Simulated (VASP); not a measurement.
# CoMo (P-6m2) in VASP: single point with PBEsol

Aim: the single point of CoMo with PBEsol.

Everything below comes from runs of VASP 6.6.1. Logs are shortened: lines on timing, memory, paths and dates and some standing lists are left out, and cuts for length are marked.

## (1) The crystal as given

It takes space group P-6m2 (No. 187, hexagonal). The conventional cell has a = 2.695 Å, b = 2.695 Å, c = 4.184 Å, α = 90.00°, β = 90.00°, γ = 120.00°. Co (site symmetry -6m2) has 6 Mo at 2.61 Å and 6 Co at 2.69 Å as nearest neighbours. Mo (site symmetry -6m2) is surrounded by 6 Co at 2.61 Å and 6 Mo at 2.69 Å.

The cell comes from a database or a generator and needn't be the stable form of this composition.

## (2) Single point, PBEsol, collinear spin, typed start

INCAR

```
PREC = Accurate
ENCUT = 520
EDIFF = 1E-6
ISMEAR = 0
SIGMA = 0.15
LREAL = False
LASPH = True
NELM = 150
ALGO = Normal
ISIF = 2
LWAVE = False
LCHARG = False
ISPIN = 2
MAGMOM = 0.15 0
LORBIT = 11
LMAXMIX = 4
GGA = PS
NBANDS = 22
```

KPOINTS

```
Automatic mesh
0
Gamma
  21 21 12
```

POSCAR

```
CoMo
1.0
    2.6949279053      0.0000000000      0.0000000000
   -1.3474639526      2.3338760273      0.0000000000
    0.0000000000      0.0000000000      4.1836180000
Co Mo
1 1
Direct
    0.6666666667      0.3333333333      0.5000000000
    0.3333333333      0.6666666667      0.0000000000
```

Potentials or basis: VASP PAW PBE potentials, release 64 (Co, Mo_sv).

The run is started by

```console
$ cat potpaw_PBE.64/Co/POTCAR potpaw_PBE.64/Mo_sv/POTCAR > POTCAR
$ mpirun -np 1 vasp_std > vasp.out
```

OUTCAR:

```text
PREC = Accurate
   ENCUT = 520
   EDIFF = 1E-6
   ISMEAR = 0
   LREAL = False
   LASPH = True
   NELM = 150
   ISIF = 2
   ISPIN = 2
   LORBIT = 11
   GGA = PS

 ion  position               nearest neighbor table
   1  0.667  0.333  0.500-   2 2.61   2 2.61   2 2.61   2 2.61   2 2.61   2 2.61
   2  0.333  0.667  0.000-   1 2.61   1 2.61   1 2.61   1 2.61   1 2.61   1 2.61

  LATTYP: Found a hexagonal cell.
 ALAT       =     2.6949279053
 C/A-ratio  =     1.5524044231

  Lattice vectors:

 A1 = (   2.6949279053,   0.0000000000,   0.0000000000)
 A2 = (  -1.3474639526,   2.3338760273,   0.0000000000)
 A3 = (   0.0000000000,   0.0000000000,   4.1836180000)

Analysis of symmetry for initial positions (statically):
=====================================================================
 Subroutine PRICEL returns:
 Original cell was already a primitive cell.

 Routine SETGRP: Setting up the symmetry group for a
 hexagonal supercell.

 Subroutine GETGRP returns: Found 12 space group operations
 (whereof 12 operations were pure point group operations)
 out of a pool of 24 trial point group operations.

The static configuration has the point symmetry D_3h.

Analysis of symmetry for dynamics (positions and initial velocities):
=====================================================================
 Subroutine PRICEL returns:
 Original cell was already a primitive cell.

 Routine SETGRP: Setting up the symmetry group for a
 hexagonal supercell.

 Subroutine GETGRP returns: Found 12 space group operations
 (whereof 12 operations were pure point group operations)
 out of a pool of 24 trial point group operations.

The dynamic configuration has the point symmetry D_3h.

Analysis of structural, dynamic, and magnetic symmetry:
=====================================================================
 Subroutine PRICEL returns:
 Original cell was already a primitive cell.

 Routine SETGRP: Setting up the symmetry group for a
 hexagonal supercell.

 Subroutine GETGRP returns: Found 12 space group operations
 (whereof 12 operations were pure point group operations)
 out of a pool of 24 trial point group operations.

The overall configuration has the point symmetry D_3h.

 Subroutine INISYM returns: Found 12 space group operations
 (whereof 12 operations are pure point group operations),
 and found     1 'primitive' translations

----------------------------------------------------------------------------------------

                                     Primitive cell

  volume of cell :      26.3134

  direct lattice vectors                    reciprocal lattice vectors
     2.694927905  0.000000000  0.000000000     0.371067440  0.214235887  0.000000000
    -1.347463953  2.333876027  0.000000000     0.000000000  0.428471773  0.000000000
     0.000000000  0.000000000  4.183618000     0.000000000  0.000000000  0.239027559

  length of vectors
     2.694927905  2.694927905  4.183618000     0.428471773  0.428471773  0.239027559

  position of ions in fractional coordinates (direct lattice)
     0.666666667  0.333333333  0.500000000
     0.333333333  0.666666667  0.000000000

  ion indices of the primitive-cell ions
   primitive index   ion index
                 1           1
                 2           2

----------------------------------------------------------------------------------------

 KPOINTS: Automatic mesh

Automatic generation of k-mesh.
 Grid dimensions read from file:
 generate k-points for:   21   21   12

 Generating k-lattice:

  Cartesian coordinates                     Fractional coordinates (reciprocal lattice)
     0.017669878  0.010201709  0.000000000     0.047619048 -0.000000000  0.000000000
     0.000000000  0.020403418  0.000000000     0.000000000  0.047619048  0.000000000
     0.000000000  0.000000000  0.019918963     0.000000000  0.000000000  0.083333333

  Length of vectors
     0.020403418  0.020403418  0.019918963

  Shift w.r.t. Gamma in fractional coordinates (k-lattice)
     0.000000000  0.000000000  0.000000000

 Subroutine IBZKPT returns following result:
 ===========================================

 Found    336 irreducible k-points:

 Following reciprocal coordinates:
            Coordinates               Weight
  0.000000  0.000000  0.000000      1.000000
  0.047619 -0.000000  0.000000      6.000000
  0.095238  0.000000  0.000000      6.000000
  0.142857  0.000000  0.000000      6.000000
  0.190476  0.000000  0.000000      6.000000
  0.238095 -0.000000  0.000000      6.000000
[... 16 lines left out ...]
  0.142857  0.095238  0.000000     12.000000
  0.190476  0.095238  0.000000     12.000000
 [... further k-points ...]
   k-points           NKPTS =    336   k-points in BZ     NKDIM =    336   number of bands    NBANDS=     22
   number of dos      NEDOS =    301   number of ions     NIONS =      2
   total plane-waves  NPLWV =  12800
   dimension x,y,z NGX =    20 NGY =   20 NGZ =   32
   dimension x,y,z NGXF=    40 NGYF=   40 NGZF=   64
   ions per type =               1   1
   NGX,Y,Z   is equivalent  to a cutoff of  12.34, 12.34, 12.72 a.u.
   NGXF,Y,Z  is equivalent  to a cutoff of  24.68, 24.68, 25.43 a.u.
 SYSTEM =  unknown system
   PREC   = accura    normal or accurate (medium, high low for compatibility)
   ISTART =      0    job   : 0-new  1-cont  2-samecut
   ICHARG =      2    charge: 1-file 2-atom 10-const
   ISPIN  =      2    spin polarized calculation?
   LNONCOLLINEAR =      F non collinear calculations
   LSORBIT =      F    spin-orbit coupling
   LASPH  =      T    aspherical Exc in radial PAW
   ENCUT  =  520.0 eV  38.22 Ry    6.18 a.u.   5.01  5.01  7.78*2*pi/ulx,y,z
   NELM   =    150;   NELMIN=  2; NELMDL= -5     # of ELM steps
   EDIFF  = 0.1E-05   stopping-criterion for ELM
   LREAL  =      F    real-space projection
   EDIFFG = 0.1E-04   stopping-criterion for IOM
   NSW    =      0    number of steps for IOM
   IBRION =     -1    ionic relax: 0-MD 1-quasi-New 2-CG
   NFREE  =      0    steps in history (QN), initial steepest desc. (CG)
   ISIF   =      2    stress and relaxation
   ISYM   =      2    0-nonsym 1-usesym 2-fastsym
   POTIM  = 0.5000    time-step for ionic-motion
   TEBEG  =    0.0;   TEEND  =   0.0 temperature during run
   PSTRESS=    0.0 pullay stress
   NELECT =      23.0000    total number of electrons
   NUPDOWN=      -1.0000    fix difference up-down
   EMIN   =  10.00;   EMAX   =-10.00  energy-range for DOS
   EFERMI =   0.00;   METHOD = LEGACY
   ISMEAR =     0;   SIGMA  =   0.15  broadening in eV -4-tet -1-fermi 0-gaus
   EFERMI_NEDOS =   21; number of points for ismear=-14 and -15
   IALGO  =     38    algorithm
   IMIX   =      4    mixing-type and parameters
     AMIX     =   0.40;   BMIX     =  1.00
     AMIX_MAG =   1.60;   BMIX_MAG =  1.00
  volume/ion in A,a.u.               =      13.16        88.79
  Fermi-wavevector in a.u.,A,eV,Ry     =   1.565279  2.957949 33.335617  2.450099
  Thomas-Fermi vector in A             =   2.667779
   LORBIT       =     11    0 simple, 1 ext, 2 COOP (PROOUT), +10 PAW based schemes
   GGA     = PS    functional components
   LHFCALC =     F    Hartree Fock is set to
   AEXX    =    0.0000 exact exchange contribution
   IVDW    =     0    specifies the selected vdW correction
   LEPSILON=     F    determine dielectric tensor
   LRPA    =     F    only Hartree local field effects (RPA)
 spin polarized calculation
 Gauss-broadening in eV      SIGMA  =   0.15
  energy-cutoff  :      520.00
  volume of cell :       26.31
 maximum number of plane-waves:       726
 NGX is ok and might be reduce to    20
   NGX =  9   NGY =  9   NGZ = 15

 number of electron      23.0000002 magnetization      -0.0000098

 number of electron      23.0000002 magnetization       0.0002852

 Free energy of the ion-electron system (eV)
  ---------------------------------------------------
  ext. energy  EPLUGINS =         0.00000000
  ---------------------------------------------------
  free energy    TOTEN  =       -19.12748297 eV

  energy without entropy =      -19.09744363  energy(sigma->0) =      -19.11246330

 E-fermi :  11.2782     XC(G=0): -13.5634

 val. band max:       11.2771245210   @ k =   0.4286   0.0000   0.3333
 cond. band min:      11.2856623209   @ k =   0.1905   0.1429   0.0000
 fundamental gap:      0.0085377998
 Fermi energy:        11.2781761571

 spin component 1

 k-point     1 :       0.0000    0.0000    0.0000
  band No.  band energies     occupation
      1     -49.4776      1.00000
      2     -23.6414      1.00000
      3     -22.7258      1.00000
      4     -22.7258      1.00000
      5       3.5568      1.00000
      6       6.4848      1.00000
[... 14 lines left out ...]
     21      32.6201      0.00000
     22      32.8817      0.00000
[... 552 lines left out ...]
  band No.  band energies     occupation
      1     -49.3446      1.00000
      2     -23.5181      1.00000
      3     -23.5057      1.00000
      4     -22.9454      1.00000
      5       5.4607      1.00000
      6       7.6194      1.00000
[... 14 lines left out ...]
     21      30.9584      0.00000
     22      32.2964      0.00000

 [... further k-points ...]

 spin component 2

 k-point     1 :       0.0000    0.0000    0.0000
  band No.  band energies     occupation
      1     -49.4776      1.00000
      2     -23.6414      1.00000
      3     -22.7258      1.00000
      4     -22.7258      1.00000
      5       3.5568      1.00000
      6       6.4848      1.00000
[... 14 lines left out ...]
     21      32.6201      0.00000
     22      32.8817      0.00000
[... 552 lines left out ...]
  band No.  band energies     occupation
      1     -49.3446      1.00000
      2     -23.5181      1.00000
      3     -23.5057      1.00000
      4     -22.9454      1.00000
      5       5.4607      1.00000
      6       7.6194      1.00000
[... 14 lines left out ...]
     21      30.9584      0.00000
     22      32.2963      0.00000

 [... further k-points ...]
[... 5 lines left out ...]
  --------------------------------------------------------------------------------------
  -------------------------------------------------------------------------------------
  Total       -1.2355785     -1.2355785     -1.1619937     -0.0000000      0.0000000     -0.0000000
  in kB      -75.2322354    -75.2322354    -70.7517823     -0.0000000      0.0000000     -0.0000000
  external PRESSURE =     -73.7387510 kB  Pullay stress =       0.0000000 kB

 VOLUME and BASIS-vectors are now :
 -----------------------------------------------------------------------------
  energy-cutoff  :      520.00
  volume of cell :       26.31
      direct lattice vectors                 reciprocal lattice vectors
     2.694927905  0.000000000  0.000000000     0.371067440  0.214235887  0.000000000
    -1.347463953  2.333876027  0.000000000     0.000000000  0.428471773  0.000000000
     0.000000000  0.000000000  4.183618000     0.000000000  0.000000000  0.239027559

 POSITION                                       TOTAL-FORCE (eV/Angst)
 -----------------------------------------------------------------------------------
      1.34746      0.77796      2.09181         0.000000     -0.000000      0.000000
     -0.00000      1.55592      0.00000         0.000000      0.000000      0.000000
 -----------------------------------------------------------------------------------
    total drift:                                0.000000     -0.000000      0.000000

  FREE ENERGIE OF THE ION-ELECTRON SYSTEM (eV)
  ---------------------------------------------------
  free  energy   TOTEN  =       -19.1274829700 eV

  energy  without entropy=      -19.0974436303  energy(sigma->0) =      -19.11246330

 total charge

# of ion       s       p       d       tot
------------------------------------------
    1        0.471   0.493   7.304   8.269
    2        2.411   6.199   4.003  12.613
--------------------------------------------------
tot          2.882   6.692  11.307  20.881

 magnetization (x)

# of ion       s       p       d       tot
------------------------------------------
    1        0.000  -0.000   0.000   0.000
    2       -0.000  -0.000  -0.000  -0.000
--------------------------------------------------
tot          0.000  -0.000   0.000   0.000
```

Wall time 4.6 min (1 thread of AMD EPYC 9R45 (Zen 5), shared host); peak memory 0.36 GiB.

What came out:

```
Free energy                                           : -19.1275 eV
Pressure                                              : -7.4 GPa
Band gap on the k mesh                                : none (metal or under the smearing width)
Net moment                                            : 0.00 μB per cell
Valence electrons inside the program's atomic spheres : Co 8.27; Mo 12.61
```

Caveat: the PAW data sets were made with another functional, which shifts forces and pressure a little.
